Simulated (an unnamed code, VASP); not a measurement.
# Cross-check of TaC between VASP and the unnamed code, part 2 of 2

Wanted: the spread between two codes on one cell, functional and k mesh. The cell is taken from a series of runs on this material, whose earlier steps may have relaxed, scaled, displaced or heated it; both programs get it as it stands.

VASP 6.6.1 and the unnamed code.

So far: The structure; VASP: zone-centre phonons, LDA.

## (3) the unnamed code: zone-centre phonons, LDA

Level of this step: the unnamed code beside VASP: Kohn-Sham DFT, plane waves, LDA (unnamed code).

The unnamed code runs on its PAW soft_1 files.

The same cell, functional (in two slightly different forms), mesh and smearing now go to the unnamed code, which takes its cutoff from its data sets.

input.yaml reads:

```yaml
crystal:
  lattice:
    - [0.0608870132, 2.2342727435, 2.1987160572]
    - [2.2342727435, 0.0608870132, 2.1987160572]
    - [2.2951597567, 2.2951597567, 0.0]
  atoms:
    - { symbol: C, position: [0.5, 0.5, 0.5] }
    - { symbol: Ta, position: [0.0, 0.0, 0.0] }
kpoints:
  mp_grid: { grid: [16, 16, 16] }
hamiltonian:
  xc: lda
  pseudopotentials: { kind: paw, paw: { folder: soft_1 }, xc_functional: pbe }
scf:
  occupations: { method: methfessel_paxton, width: 0.2 }
output:
  eigenvalues: true
phonons:
  method: dfpt
```

On the command line:

```
$ dft run input.yaml --threads 4 --pin off --max-ram 10240MiB --backend cpu --events-out ev --progress --plain --runs-dir out
```

Numbers of over 12 decimals in the logs are rounded to 6 here.

The log of the run:

```text
zone centre: on kpoints.mp_grid the ground state, and the responses unless they are solved on pairs of k-points, stand on 1098 of the mesh's 4096 k-points, reduced under 4 symmetry operations, with k and −k counted as one. Each operation leaves every solved displacement unchanged or reverses it
Engine: dft, aarch64-unknown-linux-gnu
Pseudopotentials: kind: paw
Pseudopotential: C, paw, valence charge 4, recommended cutoff 420 eV (normal), soft_1/C.paw
Pseudopotential: Ta, paw, valence charge 13, recommended cutoff 420 eV (normal), soft_1/Ta.paw
Functional definition: SPW92
  exchange = slater_x
  correlation = pw_c
Crystal: 2 atoms, lattice volume = 21.936 Å³
Basis set: ecut = 420 eV, 427 PW (Γ), exchange–correlation on 48×48×48 points (8 copies of the dense FFT grid, shifted against one another)
Bands: 13, of which v1, the nominal top of the filled ones, is band 9 counted from 1 (8 counted from 0)
Symmetry: 8 space group operations
k-points: 1098 of 4096 (irreducible under 4 space group operations)
Non-local potential: C, projectors of the file, l = 0: 2, l = 1: 2, l = 2: 1
Non-local potential: Ta, projectors of the file, l = 0: 3, l = 1: 2, l = 2: 2, l = 3: 1
PAW form: soft (Blöchl's): semilocal exchange-correlation on the pseudo side does not see the compensation charge
PAW frozen core: C, regenerated for the run's functional, and the local potential with it (the file was generated under x = pbe(κ = 0.804, μ = 0.219515), c = pbe(β = 0.066725))
PAW frozen core: Ta, regenerated for the run's functional, and the local potential with it (the file was generated under x = pbe(κ = 0.804, μ = 0.219515), c = pbe(β = 0.066725))
PAW one-centre angular grid: C, 110 points (default); XC on 64 Gauss nodes
PAW one-centre angular grid: Ta, 590 points (default); XC on 64 Gauss nodes
Initial density: superposition of atomic densities (chi_scale 0.1, normalization cell, long waves kept (reshape's long-wave potential 0.00 eV rms))
Initial wavefunctions: pseudopotential atomic-orbital guess
Functional: x = slater, c = lda
SCF iter   1: F=—  HF=-9928.570607 eV  |F-HF|=—  |Δ(HF+E_count)|=         —  Δρ=1.06e-1  dr2=3.48e0  ethr=3.10e-3  ⟨swp⟩=5.0  Hψ=155019  notcnv=0  defer=1
automatic band count: the SCF goes on with 17 bands, as 13 were too few: they end inside the smearing window of the response
preconditioner: auto → none  [metal: Δε(μ)=0.010 eV  Ē_g=15.238 eV  σ=0.200 eV  W_gap=0.04  n_scr=8 (ndim 8)  ℏωp=23.8 eV  f_vac=0.000  D(μ)=0.59/eV (n_scr^D=0)  sad-step TF]
SCF iter   2: F=—  HF=-9928.182464 eV  |F-HF|=—  |Δ(HF+E_count)|=   3.88e-1  S|Δr|=    0.00e0  Δρ=7.91e-2  dr2=1.94e0  ethr=3.10e-3  ⟨swp⟩=1.6  Hψ=28424  notcnv=0  defer=740
SCF iter   3: F=—  HF=-9927.702337 eV  |F-HF|=—  |Δ(HF+E_count)|=   4.80e-1  S|Δr|=    0.00e0  Δρ=1.79e-2  dr2=9.55e-2  ethr=3.10e-3  ⟨swp⟩=2.1  Hψ=26025  notcnv=0  defer=740
SCF iter   4: F=—  HF=-9927.677938 eV  |F-HF|=—  |Δ(HF+E_count)|=   2.44e-2  S|Δr|=    0.00e0  Δρ=8.21e-4  dr2=6.11e-5  ethr=5.62e-4  ⟨swp⟩=1.1  Hψ=26866  notcnv=0  defer=2831
SCF iter   5: F=—  HF=-9927.677994 eV  |F-HF|=—  |Δ(HF+E_count)|=   5.62e-5  S|Δr|=    0.00e0  Δρ=9.86e-5  dr2=7.95e-7  ethr=3.60e-7  ⟨swp⟩=2.2  Hψ=21813  notcnv=0  defer=2863
SCF iter   6: F=—  HF=-9927.677994 eV  |F-HF|=—  |Δ(HF+E_count)|=   1.86e-7  S|Δr|=    0.00e0  Δρ=1.49e-5  dr2=3.62e-8  ethr=4.68e-9  ⟨swp⟩=2.4  Hψ=23815  notcnv=0  defer=3008
SCF iter   7: F=—  HF=-9927.677994 eV  |F-HF|=—  |Δ(HF+E_count)|=   5.51e-9  S|Δr|=    0.00e0  Δρ=2.21e-6  dr2=6.61e-10  ethr=2.13e-10  ⟨swp⟩=2.0  Hψ=19772  notcnv=0  defer=3008
SCF iter   8: F=-9927.677994 eV  HF=-9927.677994 eV  |F-HF|=1.82e-12  |Δ(HF+E_count)|=  2.73e-11  S|Δr|=    0.00e0  Δρ=2.72e-7  dr2=8.72e-12  ethr=1.00e-12  ⟨swp⟩=9.5  Hψ=99714  notcnv=0
SCF 1 converged in 8 iterations: F = -9927.677994 eV  dr2 = 8.72e-12
  greatest PAW one-centre occupation: 0.999 electrons in one spin orbital (limit 2), on the Ta atom at site 1 (counted from 0), in its partial waves of l = 0
DFPT response loops at Γ: preconditioner auto → Kerker (q_TF=auto, 2.615 Å⁻¹) (partly filled bands, converged f_vac=0.000); β = 1.00, the filter's whole step (`scf.mixing.beta` (0.50) is not read by the response loops under this deck's `scf.mixing.preconditioner`; to damp them name `kerker` or `kerker_dos`, under which they read `scf.mixing.beta`, and type it under 1.00, their step now; both keys bind the ground state too); Broyden in place of MSR1
SCF converged after 8 iterations
Stability not checked: this state was not tested for a lower state beside it, because cold or Methfessel-Paxton smearing, or corrected tetrahedra, fill the levels in a way that the test cannot read (fill_not_monotonic; see scf.lower_state_search)
Free energy (F): -9927.677994 eV
Harris-Foulkes:  -9927.677994 eV  (|F-HF|=1.82e-12)
Internal energy: -9927.678811 eV  (E = F + TS)
E sigma→0 (E₀):  -9927.678199 eV
Entropy (-TS):   0.000817 eV (0.409 meV/atom)
Fermi energy:    19.690621 eV
Step filling:    the computed levels leave a gap of 0.0097 eV = 0.0 smearing widths at the electron count; against every level under it full and every level over it empty, smearing changes F+E_penalty+E_count by +0.468 meV and its σ→0 estimate by +0.264 meV
--- Per-component energies (eV) ---
  E_band       = -68.225877
  E_kinetic    = 481.120800
  E_local      = -547.945361  (includes V_loc(G=0)·N_el)
  E_nonlocal   = 18.643827
  E_hartree    = 194.863659
  E_xc         = -366.674039
  E_vxc        = -293.725791  (∫ρ·V_xc dr)
  E_paw        = -8150.169560  (= ΣΔE_a)
  E_vpaw       = -116.046804  (= ΣTr[D̂ρ^β])
  E_aug_tail   = 0.000125  (compensation charges beyond the density's cutoff)
  E_ewald      = -1557.840093
  E_core_change = 0.321830  (= ΣΔE_core)
  E_smearing   = 0.000817  (= −TS)
  E_closure    = 0.000000  (closes the sum)
  Σ components = -9927.677994   (vs F -9927.677994, Δ=0.00e0)
--- Band table (eV; the first three rows and the last of 1098) ---
  k-point 0: bands = [... 5 lower, 17.8984, 18.3912, 18.7068, 19.0411, 19.3079, 19.4552, 20.3018, 20.5038, ... 4 higher]
  k-point 1: bands = [... 5 lower, 17.4707, 17.9757, 18.3807, 18.9251, 19.1343, 19.5064, 21.1627, 21.2815, ... 4 higher]
  k-point 2: bands = [... 5 lower, 16.5170, 17.1660, 17.5004, 18.9954, 19.3463, 19.9878, 22.4621, 22.5994, ... 4 higher]
  k-point 1097: bands = [... 5 lower, 15.1004, 15.3278, 17.6385, 18.2662, 22.3911, 23.8180, 23.8548, 26.7602, ... 4 higher]
--- Phonons (Γ-DFPT): 4 representative perturbations + reference, on 1098 of 4096 k-points (Σ response iterations 12) ---
  k mesh reduced under 4 symmetry operations, with k and −k counted as one. Each operation leaves every solved displacement unchanged or reverses it
  ASR residual: 1.102e-4 → 0.000e0 eV/Å²; symmetrization residual: 1.024e-6 eV/Å²
  ASR residual per site (eV/Å²): 5.84e-5 1.10e-4
  Γ frequencies (cm⁻¹): 0.00 0.00 0.00 519.27 537.37 589.29
  non-analytic LO–TO correction: not included (Born effective charges unavailable; polar crystals: no LO–TO splitting at Γ)
```

Elapsed: 36 s, on 4 threads of Arm Neoverse V1, shared host; peak memory 1.2 GiB.

## (4) Comparison

Known differences besides the potentials themselves: the two LDA forms differ slightly; the data sets hold 17 valence electrons in the unnamed code (on its PAW soft_1 files) and 15 in VASP; the cutoff is 420 eV in the unnamed code and 600 eV in VASP; VASP's log shows a relativistic correction to its local exchange, the unnamed code's none. Total energies have different zeros and are not compared.

Compared:

```csv
quantity,unnamed code,VASP,difference
optical mode 1 (cm⁻¹),519.3,521.6,-0.44 %
optical mode 2 (cm⁻¹),537.4,539.1,-0.33 %
optical mode 3 (cm⁻¹),589.3,591.2,-0.32 %
```

Modes are paired by rising frequency, not by their patterns, so a pair may set unlike modes beside each other; they are those without the splitting of longitudinal modes.

## (5) Results

- r.m.s. difference of the optical zone-centre modes, each program's sorted by frequency (zone-centre phonons, LDA): 2.0 cm⁻¹

What this shows: The r.m.s. difference of the optical zone-centre modes, each program's sorted by frequency is 2.0 cm⁻¹ (zone-centre phonons, LDA). The data sets hold unlike numbers of valence electrons (17 in the unnamed code and 15 in VASP), so part of the differences may come from the potentials. How closely two codes agree says nothing of how well the functional describes the real material.

[Lines on the potential files, build, host, timing and source positions are cut from VASP's logs without a mark.]

[Logs are printed without paths, hosts, clocks, repeated set-up lines and the standing remarks that a program may print on its own settings, such as how far it seeks lower states.]

[Hosts, paths, dates, database ids (printed as entryN), source tags and the programs' standing remarks are cut or masked in the printed files.]

[VASP runs that did not converge can be left out without a line of their own.]
